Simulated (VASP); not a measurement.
# SnBi3 (Fm-3m) in VASP: further runs

The runs below take SnBi3 through single point, with PBEsol.

All numbers are computed with VASP 6.6.1; they aren't measurements. Logs are shortened: lines on timing, memory, paths and dates and some standing lists are left out, and cuts for length are marked.

### 1 The cell of the first run

It takes space group Fm-3m (No. 225, cubic). The conventional cell has a = 7.601 Å, b = 7.601 Å, c = 7.601 Å, α = 90.00°, β = 90.00°, γ = 90.00°. Sn (site symmetry m-3m) has 14 Bi at 3.29 to 3.80 Å within 4.3 Å. Bi (site symmetry -43m) has 4 Sn at 3.29 Å and 10 Bi at 3.29 to 3.80 Å within 4.3 Å. Within 4.3 Å of Bi (site symmetry m-3m) lie 8 Bi at 3.29 Å and 6 Sn at 3.80 Å.

### 2 Single point, PBEsol (27.44 Å³/atom)

INCAR reads:

```
PREC = Accurate
ENCUT = 520
EDIFF = 1E-7
ISMEAR = 0
SIGMA = 0.1
LREAL = False
LASPH = True
NELM = 80
ALGO = Fast
ISIF = 2
LWAVE = False
LCHARG = False
GGA = PS
NBANDS = 38
```

KPOINTS reads:

```
regular mesh
0
Gamma
  10 10 10
```

POSCAR reads:

```
SnBi3
1.0
    0.0000000000      3.8002530508      3.8002530508
    3.8002530508      0.0000000000      3.8002530508
    3.8002530508      3.8002530508      0.0000000000
Sn Bi
1 3
Direct
    0.0000000000      0.0000000000      0.0000000000
    0.2500000000      0.2500000000      0.2500000000
    0.7500000000      0.7500000000      0.7500000000
    0.5000000000      0.5000000000      0.5000000000
```

Potentials or basis: VASP PAW PBE potentials, release 64 (Sn_d, Bi_d).

On the command line:

```console
$ cat potpaw_PBE.64/Sn_d/POTCAR potpaw_PBE.64/Bi_d/POTCAR > POTCAR
$ mpirun -np 1 vasp_std > vasp.out
```

OUTCAR:

```text
PREC = Accurate
   ENCUT = 520
   EDIFF = 1E-7
   ISMEAR = 0
   LREAL = False
   LASPH = True
   NELM = 80
   ISIF = 2
   GGA = PS

 ion  position               nearest neighbor table
   1  0.000  0.000  0.000-   3 3.29   3 3.29   3 3.29   2 3.29   2 3.29   2 3.29   3 3.29   2 3.29
                             4 3.80   4 3.80   4 3.80   4 3.80   4 3.80   4 3.80
   2  0.250  0.250  0.250-   1 3.29   1 3.29   1 3.29   4 3.29   4 3.29   4 3.29   4 3.29   1 3.29
                             3 3.80   3 3.80   3 3.80   3 3.80   3 3.80   3 3.80
   3  0.750  0.750  0.750-   4 3.29   4 3.29   4 3.29   1 3.29   1 3.29   1 3.29   4 3.29   1 3.29
                             2 3.80   2 3.80   2 3.80   2 3.80   2 3.80   2 3.80
   4  0.500  0.500  0.500-   2 3.29   2 3.29   2 3.29   3 3.29   3 3.29   3 3.29   3 3.29   2 3.29
                             1 3.80   1 3.80   1 3.80   1 3.80   1 3.80   1 3.80

  LATTYP: Found a face centered cubic cell.
 ALAT       =     7.6005061016

  Lattice vectors:

 A1 = (   0.0000000000,   3.8002530508,   3.8002530508)
 A2 = (   3.8002530508,   0.0000000000,   3.8002530508)
 A3 = (   3.8002530508,   3.8002530508,   0.0000000000)

Analysis of symmetry for initial positions (statically):
=====================================================================
 Subroutine PRICEL returns:
 Original cell was already a primitive cell.

 Routine SETGRP: Setting up the symmetry group for a
 face centered cubic supercell.

 Subroutine GETGRP returns: Found 48 space group operations
 (whereof 48 operations were pure point group operations)
 out of a pool of 48 trial point group operations.

The static configuration has the point symmetry O_h .

Analysis of symmetry for dynamics (positions and initial velocities):
=====================================================================
 Subroutine PRICEL returns:
 Original cell was already a primitive cell.

 Routine SETGRP: Setting up the symmetry group for a
 face centered cubic supercell.

 Subroutine GETGRP returns: Found 48 space group operations
 (whereof 48 operations were pure point group operations)
 out of a pool of 48 trial point group operations.

The dynamic configuration has the point symmetry O_h .

 Subroutine INISYM returns: Found 48 space group operations
 (whereof 48 operations are pure point group operations),
 and found     1 'primitive' translations

----------------------------------------------------------------------------------------

                                     Primitive cell

  volume of cell :     109.7659

  direct lattice vectors                    reciprocal lattice vectors
     0.000000000  3.800253051  3.800253051    -0.131570186  0.131570186  0.131570186
     3.800253051  0.000000000  3.800253051     0.131570186 -0.131570186  0.131570186
     3.800253051  3.800253051  0.000000000     0.131570186  0.131570186 -0.131570186

  length of vectors
     5.374369405  5.374369405  5.374369405     0.227886247  0.227886247  0.227886247

  position of ions in fractional coordinates (direct lattice)
     0.000000000  0.000000000  0.000000000
     0.250000000  0.250000000  0.250000000
     0.750000000  0.750000000  0.750000000
     0.500000000  0.500000000  0.500000000

  ion indices of the primitive-cell ions
   primitive index   ion index
                 1           1
                 2           2
                 3           3
                 4           4

----------------------------------------------------------------------------------------

 KPOINTS: regular mesh

Automatic generation of k-mesh.
 Grid dimensions read from file:
 generate k-points for:   10   10   10

 Generating k-lattice:

  Cartesian coordinates                     Fractional coordinates (reciprocal lattice)
    -0.013157019  0.013157019  0.013157019     0.100000000  0.000000000  0.000000000
     0.013157019 -0.013157019  0.013157019     0.000000000  0.100000000  0.000000000
     0.013157019  0.013157019 -0.013157019     0.000000000  0.000000000  0.100000000

  Length of vectors
     0.022788625  0.022788625  0.022788625

  Shift w.r.t. Gamma in fractional coordinates (k-lattice)
     0.000000000  0.000000000  0.000000000

 Subroutine IBZKPT returns following result:
 ===========================================

 Found     47 irreducible k-points:

 Following reciprocal coordinates:
            Coordinates               Weight
  0.000000  0.000000  0.000000      1.000000
  0.100000  0.000000  0.000000      8.000000
  0.200000  0.000000  0.000000      8.000000
  0.300000  0.000000  0.000000      8.000000
  0.400000  0.000000  0.000000      8.000000
  0.500000  0.000000  0.000000      4.000000
[... 16 lines left out ...]
  0.300000  0.300000  0.000000      6.000000
  0.400000  0.300000  0.000000     24.000000
 [... further k-points ...]
   k-points           NKPTS =     47   k-points in BZ     NKDIM =     47   number of bands    NBANDS=     38
   number of dos      NEDOS =    301   number of ions     NIONS =      4
   total plane-waves  NPLWV =  64000
   dimension x,y,z NGX =    40 NGY =   40 NGZ =   40
   dimension x,y,z NGXF=    80 NGYF=   80 NGZF=   80
   ions per type =               1   3
   NGX,Y,Z   is equivalent  to a cutoff of  12.37, 12.37, 12.37 a.u.
   NGXF,Y,Z  is equivalent  to a cutoff of  24.75, 24.75, 24.75 a.u.
 SYSTEM =  unknown system
   PREC   = accura    normal or accurate (medium, high low for compatibility)
   ISTART =      0    job   : 0-new  1-cont  2-samecut
   ICHARG =      2    charge: 1-file 2-atom 10-const
   ISPIN  =      1    spin polarized calculation?
   LNONCOLLINEAR =      F non collinear calculations
   LSORBIT =      F    spin-orbit coupling
   LASPH  =      T    aspherical Exc in radial PAW
   ENCUT  =  520.0 eV  38.22 Ry    6.18 a.u.   9.99  9.99  9.99*2*pi/ulx,y,z
   NELM   =     80;   NELMIN=  2; NELMDL= -5     # of ELM steps
   EDIFF  = 0.1E-06   stopping-criterion for ELM
   LREAL  =      F    real-space projection
   EDIFFG = 0.1E-05   stopping-criterion for IOM
   NSW    =      0    number of steps for IOM
   IBRION =     -1    ionic relax: 0-MD 1-quasi-New 2-CG
   NFREE  =      0    steps in history (QN), initial steepest desc. (CG)
   ISIF   =      2    stress and relaxation
   ISYM   =      2    0-nonsym 1-usesym 2-fastsym
   POTIM  = 0.5000    time-step for ionic-motion
   TEBEG  =    0.0;   TEEND  =   0.0 temperature during run
   PSTRESS=    0.0 pullay stress
   NELECT =      59.0000    total number of electrons
   NUPDOWN=      -1.0000    fix difference up-down
   EMIN   =  10.00;   EMAX   =-10.00  energy-range for DOS
   EFERMI =   0.00;   METHOD = LEGACY
   ISMEAR =     0;   SIGMA  =   0.10  broadening in eV -4-tet -1-fermi 0-gaus
   EFERMI_NEDOS =   21; number of points for ismear=-14 and -15
   IALGO  =     68    algorithm
   IMIX   =      4    mixing-type and parameters
     AMIX     =   0.40;   BMIX     =  1.00
     AMIX_MAG =   1.60;   BMIX_MAG =  1.00
  volume/ion in A,a.u.               =      27.44       185.18
  Fermi-wavevector in a.u.,A,eV,Ry     =   1.331076  2.515370 24.106318  1.771764
  Thomas-Fermi vector in A             =   2.460115
   LORBIT       =      0    0 simple, 1 ext, 2 COOP (PROOUT), +10 PAW based schemes
   GGA     = PS    functional components
   LHFCALC =     F    Hartree Fock is set to
   AEXX    =    0.0000 exact exchange contribution
   IVDW    =     0    specifies the selected vdW correction
   LEPSILON=     F    determine dielectric tensor
   LRPA    =     F    only Hartree local field effects (RPA)
 non-spin polarized calculation
 RMM-DIIS sequential band-by-band and
 Gauss-broadening in eV      SIGMA  =   0.10
  energy-cutoff  :      520.00
  volume of cell :      109.77
 maximum number of plane-waves:      2970
   NGX = 19   NGY = 19   NGZ = 19

 number of electron      58.9999972 magnetization

 Free energy of the ion-electron system (eV)
  ---------------------------------------------------
  ext. energy  EPLUGINS =         0.00000000
  ---------------------------------------------------
  free energy    TOTEN  =       -16.78587676 eV

  energy without entropy =      -16.77076765  energy(sigma->0) =      -16.77832220

 E-fermi :   8.9515     XC(G=0): -10.9069

 val. band max:        8.9482211640   @ k =  -0.2000   0.3000   0.1000
 cond. band min:       8.9763840990   @ k =  -0.2000   0.1000   0.0000
 fundamental gap:      0.0281629350
 Fermi energy:         8.9515261012

 k-point     1 :       0.0000    0.0000    0.0000
  band No.  band energies     occupation
      1     -14.0337      2.00000
      2     -14.0337      2.00000
      3     -14.0337      2.00000
      4     -14.0268      2.00000
      5     -14.0268      2.00000
      6     -13.9256      2.00000
[... 30 lines left out ...]
     37      15.5578      0.00000
     38      15.5578      0.00000

 k-point     2 :       0.1000    0.0000    0.0000
  band No.  band energies     occupation
      1     -14.0365      2.00000
      2     -14.0365      2.00000
      3     -14.0349      2.00000
      4     -14.0231      2.00000
      5     -14.0231      2.00000
      6     -13.9240      2.00000
[... 30 lines left out ...]
     37      15.3809      0.00000
     38      15.3809      0.00000

 k-point     3 :       0.2000    0.0000    0.0000
  band No.  band energies     occupation
      1     -14.0434      2.00000
      2     -14.0434      2.00000
      3     -14.0370      2.00000
      4     -14.0125      2.00000
      5     -14.0125      2.00000
      6     -13.9196      2.00000
[... 30 lines left out ...]
     37      14.7610      0.00000
     38      14.7610      0.00000

 k-point     4 :       0.3000    0.0000    0.0000
  band No.  band energies     occupation
      1     -14.0514      2.00000
      2     -14.0514      2.00000
      3     -14.0358      2.00000
      4     -13.9976      2.00000
      5     -13.9976      2.00000
      6     -13.9140      2.00000
[... 30 lines left out ...]
     37      14.7186      0.00000
     38      14.7186      0.00000
[... 703 lines left out ...]
      4     -13.9965      2.00000
      5     -13.9938      2.00000
      6     -13.9164      2.00000
[... 30 lines left out ...]
     37      14.6433      0.00000
     38      15.7173      0.00000

 k-point    23 :       0.3000    0.3000    0.0000
  band No.  band energies     occupation
      1     -14.0620      2.00000
      2     -14.0620      2.00000
      3     -14.0111      2.00000
      4     -13.9995      2.00000
      5     -13.9925      2.00000
      6     -13.9198      2.00000
[... 30 lines left out ...]
     37      13.2399      0.00000
     38      16.5371      0.00000

 k-point    24 :       0.4000    0.3000    0.0000
  band No.  band energies     occupation
      1     -14.0657      2.00000
      2     -14.0638      2.00000
      3     -14.0118      2.00000
      4     -13.9958      2.00000
      5     -13.9805      2.00000
      6     -13.9111      2.00000
[... 30 lines left out ...]
     37      13.7913      0.00000
     38      16.2706      0.00000

 [... further k-points ...]

------------------------ aborting loop because EDIFF is reached ----------------------------------------

  FORCE on cell =-STRESS in cart. coord.  units (eV):
  Direction    XX          YY          ZZ          XY          YZ          ZX
  --------------------------------------------------------------------------------------
  -------------------------------------------------------------------------------------
  Total        2.7463791      2.7463791      2.7463791     -0.0000000     -0.0000000     -0.0000000
  in kB       40.0869974     40.0869974     40.0869974     -0.0000000     -0.0000000     -0.0000000
  external PRESSURE =      40.0869974 kB  Pullay stress =       0.0000000 kB

 VOLUME and BASIS-vectors are now :
 -----------------------------------------------------------------------------
  energy-cutoff  :      520.00
  volume of cell :      109.77
      direct lattice vectors                 reciprocal lattice vectors
     0.000000000  3.800253051  3.800253051    -0.131570186  0.131570186  0.131570186
     3.800253051  0.000000000  3.800253051     0.131570186 -0.131570186  0.131570186
     3.800253051  3.800253051  0.000000000     0.131570186  0.131570186 -0.131570186

 POSITION                                       TOTAL-FORCE (eV/Angst)
 -----------------------------------------------------------------------------------
      0.00000      0.00000      0.00000        -0.000000      0.000000     -0.000000
      1.90013      1.90013      1.90013        -0.000000     -0.000000     -0.000000
      5.70038      5.70038      5.70038         0.000000      0.000000      0.000000
      3.80025      3.80025      3.80025        -0.000000      0.000000     -0.000000
 -----------------------------------------------------------------------------------
    total drift:                               -0.000000      0.000000      0.000000

  FREE ENERGIE OF THE ION-ELECTRON SYSTEM (eV)
  ---------------------------------------------------
  free  energy   TOTEN  =       -16.7858767581 eV

  energy  without entropy=      -16.7707676474  energy(sigma->0) =      -16.77832220
```

Run time: 6.2 min. Hardware: 1 thread of Oxide Virtual Turin-like, shared host; peak memory 0.3 GiB.

Results:

- Free energy: -16.7859 eV
- Pressure: 4.0 GPa
- Band gap on the k mesh: zero (an odd number of electrons rules out a gap without spin polarisation)

Caveat: the cell stands under pressure; the PAW data sets were made with another functional, which shifts forces and pressure a little; spin-orbit coupling is left out, which moves the levels of the heavy elements.

(Part 1 of 2 ends here.)

The gap in the log of VASP goes by the Fermi energy; the results here count the filled bands.